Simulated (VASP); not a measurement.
# Ga3Ni2 (P-3m1) in VASP: a series of runs, part 2 of 2

VASP 6.6.1.

## 4. Single point, PBEsol

This run uses another cell than the first one, of 13.89 Å³/atom.

Input file INCAR:

```
SYSTEM = Ga3Ni2
PREC = Accurate
ENCUT = 520
EDIFF = 1E-7
ISMEAR = 0
SIGMA = 0.1
LREAL = .FALSE.
LASPH = .TRUE.
NELM = 100
ALGO = Fast
ISIF = 2
LWAVE = .FALSE.
LCHARG = .FALSE.
GGA = PS
NBANDS = 38
```

Input file KPOINTS:

```
Automatic mesh
0
G
  12 12 8
  0 0 0
```

Input file POSCAR:

```
Ga3Ni2
1.0
    4.0499987506      0.0000000000      0.0000000000
   -2.0249993753      3.5074018033      0.0000000000
    0.0000000000      0.0000000000      4.8900000000
Ga Ni
3 2
Direct
    0.0000000000      0.0000000000      0.0000000000
    0.3333333333      0.6666666667      0.6403050307
    0.6666666667      0.3333333333      0.3596949693
    0.3333333333      0.6666666667      0.1407074323
    0.6666666667      0.3333333333      0.8592925677
```

Potentials or basis: VASP PAW PBE potentials, release 64 (Ga_d, Ni).

Run with:

```console
cat potpaw_PBE.64/Ga_d/POTCAR potpaw_PBE.64/Ni/POTCAR > POTCAR
mpirun -np 1 vasp_std > vasp.out
```

OUTCAR:

```text
SYSTEM = Ga3Ni2
   PREC = Accurate
   ENCUT = 520
   EDIFF = 1E-7
   ISMEAR = 0
   LREAL = .FALSE.
   LASPH = .TRUE.
   NELM = 100
   ISIF = 2
   GGA = PS

 ion  position               nearest neighbor table
   1  0.000  0.000  0.000-   4 2.44   5 2.44   4 2.44   5 2.44   5 2.44   4 2.44
   2  0.333  0.667  0.640-   4 2.44   4 2.45   5 2.57   5 2.57   5 2.57   3 2.71   3 2.71   3 2.71

   3  0.667  0.333  0.360-   5 2.44   5 2.45   4 2.57   4 2.57   4 2.57   2 2.71   2 2.71   2 2.71

   4  0.333  0.667  0.141-   1 2.44   1 2.44   1 2.44   2 2.44   2 2.45   3 2.57   3 2.57   3 2.57
                             5 2.71   5 2.71   5 2.71
   5  0.667  0.333  0.859-   1 2.44   1 2.44   1 2.44   3 2.44   3 2.45   2 2.57   2 2.57   2 2.57
                             4 2.71   4 2.71   4 2.71

  LATTYP: Found a hexagonal cell.
 ALAT       =     4.0499987506
 C/A-ratio  =     1.2074077799

  Lattice vectors:

 A1 = (   4.0499987506,   0.0000000000,   0.0000000000)
 A2 = (  -2.0249993753,   3.5074018033,   0.0000000000)
 A3 = (   0.0000000000,   0.0000000000,   4.8900000000)

Analysis of symmetry for initial positions (statically):
=====================================================================
 Subroutine PRICEL returns:
 Original cell was already a primitive cell.

 Routine SETGRP: Setting up the symmetry group for a
 hexagonal supercell.

 Subroutine GETGRP returns: Found 12 space group operations
 (whereof 12 operations were pure point group operations)
 out of a pool of 24 trial point group operations.

The static configuration has the point symmetry D_3d.

Analysis of symmetry for dynamics (positions and initial velocities):
=====================================================================
 Subroutine PRICEL returns:
 Original cell was already a primitive cell.

 Routine SETGRP: Setting up the symmetry group for a
 hexagonal supercell.

 Subroutine GETGRP returns: Found 12 space group operations
 (whereof 12 operations were pure point group operations)
 out of a pool of 24 trial point group operations.

The dynamic configuration has the point symmetry D_3d.

 Subroutine INISYM returns: Found 12 space group operations
 (whereof 12 operations are pure point group operations),
 and found     1 'primitive' translations

----------------------------------------------------------------------------------------

                                     Primitive cell

  volume of cell :      69.4623

  direct lattice vectors                    reciprocal lattice vectors
     4.049998751  0.000000000  0.000000000     0.246913656  0.142555666  0.000000000
    -2.024999375  3.507401803  0.000000000     0.000000000  0.285111332  0.000000000
     0.000000000  0.000000000  4.890000000     0.000000000  0.000000000  0.204498978

  length of vectors
     4.049998751  4.049998751  4.890000000     0.285111332  0.285111332  0.204498978

  position of ions in fractional coordinates (direct lattice)
     0.000000000  0.000000000  0.000000000
     0.333333333  0.666666667  0.640305031
     0.666666667  0.333333333  0.359694969
     0.333333333  0.666666667  0.140707432
     0.666666667  0.333333333  0.859292568

  ion indices of the primitive-cell ions
   primitive index   ion index
                 1           1
[... 32 lines left out ...]
            Coordinates               Weight
  0.000000  0.000000  0.000000      1.000000
  0.083333  0.000000  0.000000      6.000000
  0.166667  0.000000  0.000000      6.000000
  0.250000  0.000000  0.000000      6.000000
  0.333333  0.000000  0.000000      6.000000
  0.416667 -0.000000  0.000000      6.000000
[... 16 lines left out ...]
  0.166667  0.000000  0.125000      6.000000
  0.000000  0.166667  0.125000      6.000000
 [... further k-points ...]
   k-points           NKPTS =    131   k-points in BZ     NKDIM =    131   number of bands    NBANDS=     38
   number of dos      NEDOS =    301   number of ions     NIONS =      5
   total plane-waves  NPLWV =  32400
   dimension x,y,z NGX =    30 NGY =   30 NGZ =   36
   dimension x,y,z NGXF=    60 NGYF=   60 NGZF=   72
   ions per type =               3   2
   NGX,Y,Z   is equivalent  to a cutoff of  12.31, 12.31, 12.24 a.u.
   NGXF,Y,Z  is equivalent  to a cutoff of  24.63, 24.63, 24.48 a.u.
 SYSTEM =  Ga3Ni2
   PREC   = accura    normal or accurate (medium, high low for compatibility)
   ISTART =      0    job   : 0-new  1-cont  2-samecut
   ICHARG =      2    charge: 1-file 2-atom 10-const
   ISPIN  =      1    spin polarized calculation?
   LNONCOLLINEAR =      F non collinear calculations
   LSORBIT =      F    spin-orbit coupling
   LASPH  =      T    aspherical Exc in radial PAW
   ENCUT  =  520.0 eV  38.22 Ry    6.18 a.u.   7.53  7.53  9.09*2*pi/ulx,y,z
   NELM   =    100;   NELMIN=  2; NELMDL= -5     # of ELM steps
   EDIFF  = 0.1E-06   stopping-criterion for ELM
   LREAL  =      F    real-space projection
   EDIFFG = 0.1E-05   stopping-criterion for IOM
   NSW    =      0    number of steps for IOM
   IBRION =     -1    ionic relax: 0-MD 1-quasi-New 2-CG
   NFREE  =      0    steps in history (QN), initial steepest desc. (CG)
   ISIF   =      2    stress and relaxation
   ISYM   =      2    0-nonsym 1-usesym 2-fastsym
   POTIM  = 0.5000    time-step for ionic-motion
   TEBEG  =    0.0;   TEEND  =   0.0 temperature during run
   PSTRESS=    0.0 pullay stress
   NELECT =      59.0000    total number of electrons
   NUPDOWN=      -1.0000    fix difference up-down
   EMIN   =  10.00;   EMAX   =-10.00  energy-range for DOS
   EFERMI =   0.00;   METHOD = LEGACY
   ISMEAR =     0;   SIGMA  =   0.10  broadening in eV -4-tet -1-fermi 0-gaus
   EFERMI_NEDOS =   21; number of points for ismear=-14 and -15
   IALGO  =     68    algorithm
   IMIX   =      4    mixing-type and parameters
     AMIX     =   0.40;   BMIX     =  1.00
     AMIX_MAG =   1.60;   BMIX_MAG =  1.00
  volume/ion in A,a.u.               =      13.89        93.75
  Fermi-wavevector in a.u.,A,eV,Ry     =   1.550395  2.929822 32.704667  2.403725
  Thomas-Fermi vector in A             =   2.655065
   LORBIT       =      0    0 simple, 1 ext, 2 COOP (PROOUT), +10 PAW based schemes
   GGA     = PS    functional components
   LHFCALC =     F    Hartree Fock is set to
   AEXX    =    0.0000 exact exchange contribution
   IVDW    =     0    specifies the selected vdW correction
   LEPSILON=     F    determine dielectric tensor
   LRPA    =     F    only Hartree local field effects (RPA)
 non-spin polarized calculation
 RMM-DIIS sequential band-by-band and
 Gauss-broadening in eV      SIGMA  =   0.10
  energy-cutoff  :      520.00
  volume of cell :       69.46
 maximum number of plane-waves:      1896
   NGX = 15   NGY = 15   NGZ = 19

 number of electron      59.0000001 magnetization

 Free energy of the ion-electron system (eV)
  ---------------------------------------------------
  ext. energy  EPLUGINS =         0.00000000
  ---------------------------------------------------
  free energy    TOTEN  =       -24.59564118 eV

  energy without entropy =      -24.58720163  energy(sigma->0) =      -24.59142141

 E-fermi :   7.5480     XC(G=0): -12.3668

 val. band max:        7.5398300066   @ k =   0.1667   0.1667   0.3750
 cond. band min:       7.5510837402   @ k =   0.3333   0.0000   0.3750
 fundamental gap:      0.0112537336
 Fermi energy:         7.5480087079

 k-point     1 :       0.0000    0.0000    0.0000
  band No.  band energies     occupation
      1      -7.4397      2.00000
      2      -7.4397      2.00000
      3      -7.3074      2.00000
      4      -7.2805      2.00000
      5      -7.2720      2.00000
      6      -7.2720      2.00000
[... 973 lines left out ...]
     37      13.3999      0.00000
     38      13.8891      0.00000

 [... further k-points ...]

------------------------ aborting loop because EDIFF is reached ----------------------------------------

  FORCE on cell =-STRESS in cart. coord.  units (eV):
  Direction    XX          YY          ZZ          XY          YZ          ZX
  --------------------------------------------------------------------------------------
  -------------------------------------------------------------------------------------
  Total       -1.6003234     -1.6003234     -1.6584396      0.0000000     -0.0000000      0.0000000
  in kB      -36.9121259    -36.9121259    -38.2526012      0.0000000     -0.0000000      0.0000000
  external PRESSURE =     -37.3589510 kB  Pullay stress =       0.0000000 kB

 VOLUME and BASIS-vectors are now :
 -----------------------------------------------------------------------------
  energy-cutoff  :      520.00
  volume of cell :       69.46
      direct lattice vectors                 reciprocal lattice vectors
     4.049998751  0.000000000  0.000000000     0.246913656  0.142555666  0.000000000
    -2.024999375  3.507401803  0.000000000     0.000000000  0.285111332  0.000000000
     0.000000000  0.000000000  4.890000000     0.000000000  0.000000000  0.204498978

 POSITION                                       TOTAL-FORCE (eV/Angst)
 -----------------------------------------------------------------------------------
      0.00000      0.00000      0.00000         0.000000      0.000000      0.000000
     -0.00000      2.33827      3.13109         0.000000     -0.000000     -0.003318
      2.02500      1.16913      1.75891        -0.000000      0.000000      0.003318
     -0.00000      2.33827      0.68806         0.000000      0.000000      0.002446
      2.02500      1.16913      4.20194         0.000000      0.000000     -0.002446
 -----------------------------------------------------------------------------------
    total drift:                               -0.000000      0.000000      0.000000

  FREE ENERGIE OF THE ION-ELECTRON SYSTEM (eV)
  ---------------------------------------------------
  free  energy   TOTEN  =       -24.5956411777 eV

  energy  without entropy=      -24.5872016347  energy(sigma->0) =      -24.59142141
```

stdout:

```text
POSCAR found type information on POSCAR GaNi
 POSCAR found :  2 types and       5 ions
 scaLAPACK will be used
 -----------------------------------------------------------------------------
|                                                                             |
|                                                                             |
|     You enforced a specific xc type in the INCAR file but a different       |
|     I HOPE YOU KNOW WHAT YOU ARE DOING!                                     |
|                                                                             |
 -----------------------------------------------------------------------------

 LDA part: xc-table for (Slater+PW92), standard interpolation
 POSCAR, INCAR and KPOINTS ok, starting setup
 FFT: planning ... GRIDC
 FFT: planning ... GRID_SOFT
 FFT: planning ... GRID
 WAVECAR not read
 entering main loop
WARNING in EDDRMM: call to ZHEGV failed, returncode =   8  4     37
WARNING in EDDRMM: call to ZHEGV failed, returncode =   8  4     36
 num prob WARNING in EDDRMM: call to ZHEGV failed, returncode =   6  3     38
 num prob RMM:  22    -0.245956411030E+02   -0.13803E-06   -0.14272E-07  7202   0.292E-03    0.313E-03
 num prob RMM:  23    -0.245956411777E+02   -0.74720E-07   -0.55332E-08  6657   0.207E-03
```

Run time: 6.4 min. Hardware: 1 thread of Intel Xeon Platinum 8488C (Sapphire Rapids), shared host; peak memory 0.38 GiB.

Results:

| Item | Value |
| --- | --- |
| Free energy | -24.5956 eV |
| Pressure | -3.7 GPa |
| Largest force | 0.003 eV/Å |
| Band gap on the k mesh | zero (an odd number of electrons rules out a gap without spin polarisation) |

Forces on the atoms (eV/Å):
```
Ga   0.000  0.000  0.000
Ga   0.000  0.000 -0.003
Ga   0.000  0.000  0.003
Ni   0.000  0.000  0.002
Ni   0.000  0.000 -0.002
```

Levels at points of the mesh, in eV from the Fermi level:
```csv
k point,band 28,band 29,band 30,band 31,band 32,band 33
"(0.00, 0.00, 0.00)",-1.01,1.43,1.43,3.03,3.08,3.27
"(0.50, 0.00, 0.00)",-1.39,-1.38,-1.28,1.01,1.21,3.15
"(0.00, 0.00, 0.50)",1.48,2.71,2.71,3.53,3.95,3.95
"(0.50, 0.00, 0.50)",-1.49,-1.01,-0.22,1.43,1.68,2.70
```

Caveat: the cell stands under tension; the PAW data sets were made with another functional, which shifts forces and pressure a little. Spin polarisation is off, so any magnetic state and its effect on volume and gap are missing.

## 5. Single point, PBEsol (14.85 Å³/atom)

This run uses another cell than the first one, of 14.85 Å³/atom.

Input file INCAR:

```
ALGO = Fast ; EDIFF = 1E-6
ENCUT = 520 ; GGA = PS
ISIF = 2 ; ISMEAR = 0
LASPH = True ; LCHARG = False
LREAL = False ; LWAVE = False
NBANDS = 38 ; NELM = 100
PREC = Accurate ; SIGMA = 0.1
```

Input file KPOINTS:

```
k-points
0
Gamma
  12 12 8
```

Input file POSCAR:

```
Ga3Ni2
1.0
    4.1508098277      0.0000000000      0.0000000000
   -2.0754049139      3.5947067571      0.0000000000
    0.0000000000      0.0000000000      4.9758566064
Ga Ni
3 2
Direct
    0.0000000000      0.0000000000      0.0000000000
    0.3333333333      0.6666666667      0.6403434990
    0.6666666667      0.3333333333      0.3596565010
    0.3333333333      0.6666666667      0.1373591036
    0.6666666667      0.3333333333      0.8626408964
```

Run with:

```console
cat potpaw_PBE.64/Ga_d/POTCAR potpaw_PBE.64/Ni/POTCAR > POTCAR
mpirun -np 1 vasp_std > vasp.out
```

Run time: 5.1 min. Hardware: 1 thread of Intel Xeon Platinum 8488C (Sapphire Rapids), shared host; peak memory 0.41 GiB.

It converged, with:

| Item | Value |
| --- | --- |
| Free energy | -24.3769 eV |
| Pressure | -10.4 GPa |
| Largest force | 0.010 eV/Å |
| Band gap on the k mesh | zero (an odd number of electrons rules out a gap without spin polarisation) |

Forces on the atoms (eV/Å):
```
Ga   0.000  0.000  0.000
Ga   0.000  0.000 -0.005
Ga   0.000  0.000  0.005
Ni   0.000  0.000  0.010
Ni   0.000  0.000 -0.010
```

Levels at points of the mesh, in eV from the Fermi level:
| k point | band 27 | band 28 | band 29 | band 30 | band 31 | band 32 | band 33 | band 34 |
| --- | --- | --- | --- | --- | --- | --- | --- | --- |
| (0.00, 0.00, 0.00) | -1.23 | -0.92 | 1.35 | 1.35 | 2.59 | 2.68 | 3.09 | 3.09 |
| (0.50, 0.00, 0.00) | -1.55 | -1.26 | -1.23 | -1.19 | 0.79 | 1.14 | 3.01 | 5.06 |
| (0.00, 0.00, 0.50) | -1.44 | 1.00 | 2.61 | 2.61 | 3.36 | 3.72 | 3.72 | 3.74 |
| (0.50, 0.00, 0.50) | -1.39 | -1.35 | -0.92 | -0.18 | 1.40 | 1.50 | 2.38 | 6.38 |

Caveat: the cell stands under tension; the PAW data sets were made with another functional, which shifts forces and pressure a little.

## 6. Summary

| cell | further INCAR settings | gap on the mesh (eV) | pressure (GPa) | largest force (eV/Å) |
| --- | --- | --- | --- | --- |
| a = 3.831, b = 3.831, c = 4.674 Å, angles 90.0, 90.0, 120.0°, 5 atoms, atomic positions A | ALGO = Fast; EDIFF = 1e-06; NBANDS = 38 | none | 25.2 | 0.01 |
| a = 3.877, b = 3.877, c = 4.719 Å, angles 90.0, 90.0, 120.0°, 5 atoms, atomic positions B | ALGO = Fast; EDIFF = 1e-06; NBANDS = 38 | none | 17.2 | 0.01 |
| a = 4.050, b = 4.050, c = 4.890 Å, angles 90.0, 90.0, 120.0°, 5 atoms, atomic positions C | ALGO = Fast; EDIFF = 1e-07; NBANDS = 38 | none | -3.7 | - |
| a = 4.151, b = 4.151, c = 4.976 Å, angles 90.0, 90.0, 120.0°, 5 atoms, atomic positions D | ALGO = Fast; EDIFF = 1e-06; NBANDS = 38 | none | -10.4 | 0.01 |

Alike in all rows: task single point; level PBEsol; potentials or basis VASP PAW PBE potentials, release 64 (Ga_d, Ni); no spin polarisation; k mesh 12 × 12 × 8; cutoff (eV) 520; smearing gaussian 0.1 eV.

Caveats: the PAW data sets were made with another functional, which shifts forces and pressure a little; the cell stands under pressure (at least some runs); the cell stands under tension (at least some runs).

Absolute energies hang on the potentials; compare differences alone.

The gap in the log of VASP goes by the Fermi energy; the results here count the filled bands.